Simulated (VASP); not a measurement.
# LaP (Fm-3m) in VASP: a series of runs, part 2 of 2

VASP 6.6.1.

### 5 Relaxation of cell and atoms, PBEsol, target pressure 2 GPa, at which the enthalpy is minimised

This run uses another cell than the first one, of 26.71 Å³/atom.

Contents of INCAR:

```
  PREC = Accurate
  ENCUT = 600
  EDIFF = 1E-7
  ISMEAR = -1
  SIGMA = 0.08
  LREAL = F
  LASPH = T
  NELM = 80
  ALGO = Normal
  ISIF = 3
  LWAVE = F
  LCHARG = F
  GGA = PS
  IBRION = 2
  NSW = 100
  EDIFFG = -0.002
  PSTRESS = 20.0
```

Contents of KPOINTS:

```
regular mesh
0
Gamma
  14 14 14
```

Contents of POSCAR:

```
LaP
1.0
    0.0000000000      2.9890797611      2.9890797611
    2.9890797611      0.0000000000      2.9890797611
    2.9890797611      2.9890797611      0.0000000000
La P
1 1
Direct
    0.0000000000      0.0000000000      0.0000000000
    0.5000000000      0.5000000000      0.5000000000
```

Started as:

```bash
$ cat potpaw_PBE.64/La/POTCAR potpaw_PBE.64/P/POTCAR > POTCAR
$ mpirun -np 1 vasp_std > vasp.out
```

Wall time 1.9 min (1 thread of Intel Xeon 6975P-C (Granite Rapids), shared host); peak memory 0.3 GiB.

The run converged. Its results:

* Free energy: -14.2223 eV
* Relaxed volume: 26.04 Å³/atom
* Relaxed cell: a = 4.192 Å, b = 4.192 Å, c = 4.192 Å, α = 60.00°, β = 60.00°, γ = 60.00°
* Space group after relaxing (to 0.1 Å): Fm-3m (No. 225)
* Energy change on relaxing (the run minimises the enthalpy): +3.9 meV/atom
* Ionic steps: 3
* Pressure after relaxing: 2.0 GPa
* Band gap on the k mesh: zero (bands 8 and 9 overlap by 0.21 eV)

Step by step:
| step | energy change (eV) | largest force (eV/Å) | pressure (GPa) | volume (Å³) |
| --- | --- | --- | --- | --- |
| 1 | 0.0000 | 0.0000 | -0.05 | 53.41 |
| 2 | 0.0325 | 0.0000 | 4.22 | 50.81 |
| 3 | 0.0078 | 0.0000 | 1.99 | 52.09 |

Final structure:
```
La P
1.0
     0.00000    2.96416    2.96416
     2.96416    0.00000    2.96416
     2.96416    2.96416    0.00000
La P
1 1
Direct
  0.00000 0.00000 0.00000
  0.50000 0.50000 0.50000
```

Levels at points of the mesh, in eV from the Fermi level:
| k point | band 4 | band 5 | band 6 | band 7 | band 8 | band 9 | band 10 | band 11 | band 12 |
| --- | --- | --- | --- | --- | --- | --- | --- | --- | --- |
| (0.00, 0.00, 0.00) | -15.12 | -9.33 | 0.05 | 0.05 | 0.05 | 1.66 | 1.66 | 1.66 | 2.60 |
| (0.50, 0.00, 0.00) | -15.18 | -7.62 | -3.27 | -1.85 | -1.85 | 2.59 | 2.98 | 2.98 | 3.32 |
| (0.50, 0.50, 0.00) | -15.36 | -8.96 | -0.87 | -0.34 | -0.12 | -0.12 | 3.15 | 3.19 | 3.28 |

Caveat: the cell is relaxed towards a set pressure, so the run minimises the enthalpy, not the energy; semilocal functionals underestimate gaps, and a narrow one can read as zero; the PAW data sets were made with another functional, which shifts forces and pressure a little; spin-orbit coupling is left out, which moves the levels of the heavy elements.

### 6 Relaxation of cell and atoms, PBEsol, target pressure 4 GPa, at which the enthalpy is minimised

This run uses another cell than the first one, of 26.71 Å³/atom.

Contents of INCAR:

```
SYSTEM = LaP
PREC     = Accurate       ! precision mode
ENCUT    = 600            ! plane-wave cutoff, eV
EDIFF    = 1E-7           ! SCF threshold, eV
ISMEAR   = -1             ! smearing method
SIGMA    = 0.08           ! smearing width, eV
LREAL    = .FALSE.        ! projectors in reciprocal space
LASPH    = .TRUE.         ! aspherical terms in the spheres
NELM     = 60             ! most SCF steps
ALGO     = Normal         ! electronic algorithm
ISIF     = 3              ! what is computed and relaxed
LWAVE    = .FALSE.        ! write WAVECAR
LCHARG   = .FALSE.        ! write CHGCAR
GGA      = PS             ! functional
IBRION   = 2              ! ionic algorithm
NSW      = 100            ! ionic steps
EDIFFG   = -0.002         ! ionic threshold
PSTRESS  = 40.0
```

Contents of KPOINTS:

```
Automatic mesh
0
G
  14 14 14
  0 0 0
```

POSCAR is that of step 5.

Potentials or basis: VASP PAW PBE potentials, release 64 (La, P).

Started as:

```bash
$ cat potpaw_PBE.64/La/POTCAR potpaw_PBE.64/P/POTCAR > POTCAR
$ mpirun -np 1 vasp_std > vasp.out
```

OUTCAR:

```text
SYSTEM = LaP
   PREC = Accurate
   ENCUT = 600
   EDIFF = 1E-7
   ISMEAR = -1
   LREAL = .FALSE.
   LASPH = .TRUE.
   NELM = 60
   ISIF = 3
   GGA = PS
   IBRION = 2
   NSW = 100
   EDIFFG = -0.002
   PSTRESS = 40.0

 ion  position               nearest neighbor table
   1  0.000  0.000  0.000-   2 2.99   2 2.99   2 2.99   2 2.99   2 2.99   2 2.99
   2  0.500  0.500  0.500-   1 2.99   1 2.99   1 2.99   1 2.99   1 2.99   1 2.99

  LATTYP: Found a face centered cubic cell.
 ALAT       =     5.9781595222

  Lattice vectors:

 A1 = (   0.0000000000,   2.9890797611,   2.9890797611)
 A2 = (   2.9890797611,   0.0000000000,   2.9890797611)
 A3 = (   2.9890797611,   2.9890797611,   0.0000000000)

Analysis of symmetry for initial positions (statically):
=====================================================================
 Subroutine PRICEL returns:
 Original cell was already a primitive cell.

 Routine SETGRP: Setting up the symmetry group for a
 face centered cubic supercell.

[... 182 lines left out ...]
      5      -2.6374      2.00000
      6       6.6871      0.72694
      7       6.6871      0.72694
      8       6.6871      0.72694
      9       8.3058      0.00000
     10       8.3058      0.00000
     11       8.3058      0.00000
     12       9.2248      0.00000
[... 534 lines left out ...]
--------------------------------------- Ionic step        6  -------------------------------------------

 number of electron      15.9999999 magnetization

 Free energy of the ion-electron system (eV)
  ---------------------------------------------------
  ext. energy  EPLUGINS =         0.00000000
  ---------------------------------------------------
  free energy    TOTEN  =       -14.20078909 eV

  energy without entropy =      -14.19507567  energy(sigma->0) =      -14.19793238

 E-fermi :   7.0863     XC(G=0): -10.1564

 val. band max:        7.0500183872   @ k =   0.0714   0.0714   0.0000
 cond. band min:       7.1466198608   @ k =   0.0000   0.0000   0.0000
 fundamental gap:      0.0966014736
 Fermi energy:         7.0862532531

 k-point     1 :       0.0000    0.0000    0.0000
  band No.  band energies     occupation
      1     -24.4284      2.00000
      2      -7.9460      2.00000
      3      -7.9460      2.00000
      4      -7.9460      2.00000
      5      -2.2828      2.00000
      6       7.1466      0.63965
      7       7.1466      0.63965
      8       7.1466      0.63965
      9       8.7434      0.00000
     10       8.7434      0.00000
     11       8.7434      0.00000
     12       9.7097      0.00000
[... 378 lines left out ...]
  energy  without entropy=      -14.1950756661  energy(sigma->0) =      -14.19793238

  enthalpy is  TOTEN    =       -12.9293154168 eV   P V=        1.2714736754

 reached required accuracy - stopping structural energy minimisation
```

OSZICAR:

```text
N       E                     dE             d eps       ncg     rms          rms(c)
DAV:   1     0.140849155079E+03    0.14085E+03   -0.64406E+03  2504   0.192E+03
DAV:   2    -0.148206681686E+01   -0.14233E+03   -0.13869E+03  3600   0.249E+02
DAV:   3    -0.138315282161E+02   -0.12349E+02   -0.12060E+02  3612   0.114E+02
[... 65 lines left out ...]
DAV:   3    -0.142007883394E+02    0.42951E-05   -0.23247E-05  4044   0.583E-02    0.339E-03
DAV:   4    -0.142007885289E+02   -0.18954E-06   -0.12969E-06  4192   0.142E-02    0.182E-03
DAV:   5    -0.142007888159E+02   -0.28693E-06   -0.12756E-07  2772   0.434E-03    0.103E-03
DAV:   6    -0.142007890453E+02   -0.22944E-06   -0.61754E-08  2432   0.350E-03    0.209E-04
DAV:   7    -0.142007890922E+02   -0.46878E-07   -0.26953E-08  1616   0.334E-03
   6 F= -.12929315E+02 E0= -.12926459E+02  d E =-.338761E-05
```

Wall time 3 min (1 thread of Intel Xeon 6975P-C (Granite Rapids), shared host); peak memory 0.3 GiB.

Results:

* Free energy: -14.2008 eV
* Relaxed volume: 25.46 Å³/atom
* Relaxed cell: a = 4.161 Å, b = 4.161 Å, c = 4.161 Å, α = 60.00°, β = 60.00°, γ = 60.00°
* Space group after relaxing (to 0.1 Å): Fm-3m (No. 225)
* Energy change on relaxing (the run minimises the enthalpy): +14.7 meV/atom
* Ionic steps: 6
* Pressure after relaxing: 4.0 GPa
* Band gap on the k mesh: zero (bands 8 and 9 overlap by 0.20 eV)

Step by step:
```
step  energy change (eV)  largest force (eV/Å)  pressure (GPa)  volume (Å³)
   1              0.0000                0.0000           -0.05        53.41
   2              0.1345                0.0000            9.30        48.36
   3              0.0288                0.0000            3.96        50.95
   4              0.0300                0.0000            4.05        50.90
   5              0.0288                0.0000            3.96        50.95
   6              0.0294                0.0000            4.00        50.93
```

Final structure:
```cif
data_structure
_symmetry_space_group_name_H-M 'P 1'
_symmetry_Int_Tables_number 1
_cell_length_a 4.1606
_cell_length_b 4.1606
_cell_length_c 4.1606
_cell_angle_alpha 60.000
_cell_angle_beta 60.000
_cell_angle_gamma 60.000
_cell_volume 50.93
loop_
_atom_site_label
_atom_site_type_symbol
_atom_site_fract_x
_atom_site_fract_y
_atom_site_fract_z
_atom_site_occupancy
La1 La 0.00000 0.00000 0.00000 1
P1 P 0.50000 0.50000 0.50000 1
```

Levels at points of the mesh, in eV from the Fermi level:
| k point | band 5 | band 6 | band 7 | band 8 | band 9 | band 10 | band 11 | band 12 |
| --- | --- | --- | --- | --- | --- | --- | --- | --- |
| (0.00, 0.00, 0.00) | -9.37 | 0.06 | 0.06 | 0.06 | 1.66 | 1.66 | 1.66 | 2.62 |
| (0.50, 0.00, 0.00) | -7.57 | -3.32 | -1.89 | -1.89 | 2.65 | 3.06 | 3.06 | 3.42 |
| (0.50, 0.50, 0.00) | -9.01 | -0.81 | -0.40 | -0.09 | -0.09 | 3.25 | 3.29 | 3.39 |

Caveat: the cell is relaxed towards a set pressure, so the run minimises the enthalpy, not the energy; semilocal functionals underestimate gaps, and a narrow one can read as zero; the PAW data sets were made with another functional, which shifts forces and pressure a little; spin-orbit coupling is left out, which moves the levels of the heavy elements.

### 7 Summary

```csv
task,cell,cutoff (eV),gap on the mesh (eV),pressure (GPa)
single point,"a = 4.210 Å, angles 60.0°, 2 atoms",520,none,0.9
single point,"a = 4.227 Å, angles 60.0°, 2 atoms",520,none,-0.1
relaxation of cell and atoms,"relaxed to 1 GPa from a = 4.227 Å, angles 60.0°, 2 atoms",600,none,1.0
relaxation of cell and atoms,"relaxed to 2 GPa from a = 4.227 Å, angles 60.0°, 2 atoms",600,none,2.0
relaxation of cell and atoms,"relaxed to 4 GPa from a = 4.227 Å, angles 60.0°, 2 atoms",600,none,4.0
```

Alike in all rows: level PBEsol; potentials or basis VASP PAW PBE potentials, release 64 (La, P); no spin polarisation; k mesh 14 × 14 × 14; smearing fermi-dirac 0.08 eV.

Caveats: semilocal functionals underestimate gaps, and a narrow one can read as zero; the PAW data sets were made with another functional, which shifts forces and pressure a little; spin-orbit coupling is left out, which moves the levels of the heavy elements; the cell is relaxed towards a set pressure, so the run minimises the enthalpy, not the energy (at least some runs).

Absolute energies hang on the potentials; compare differences alone.

The gap in the log of VASP goes by the Fermi energy; the results here count the filled bands.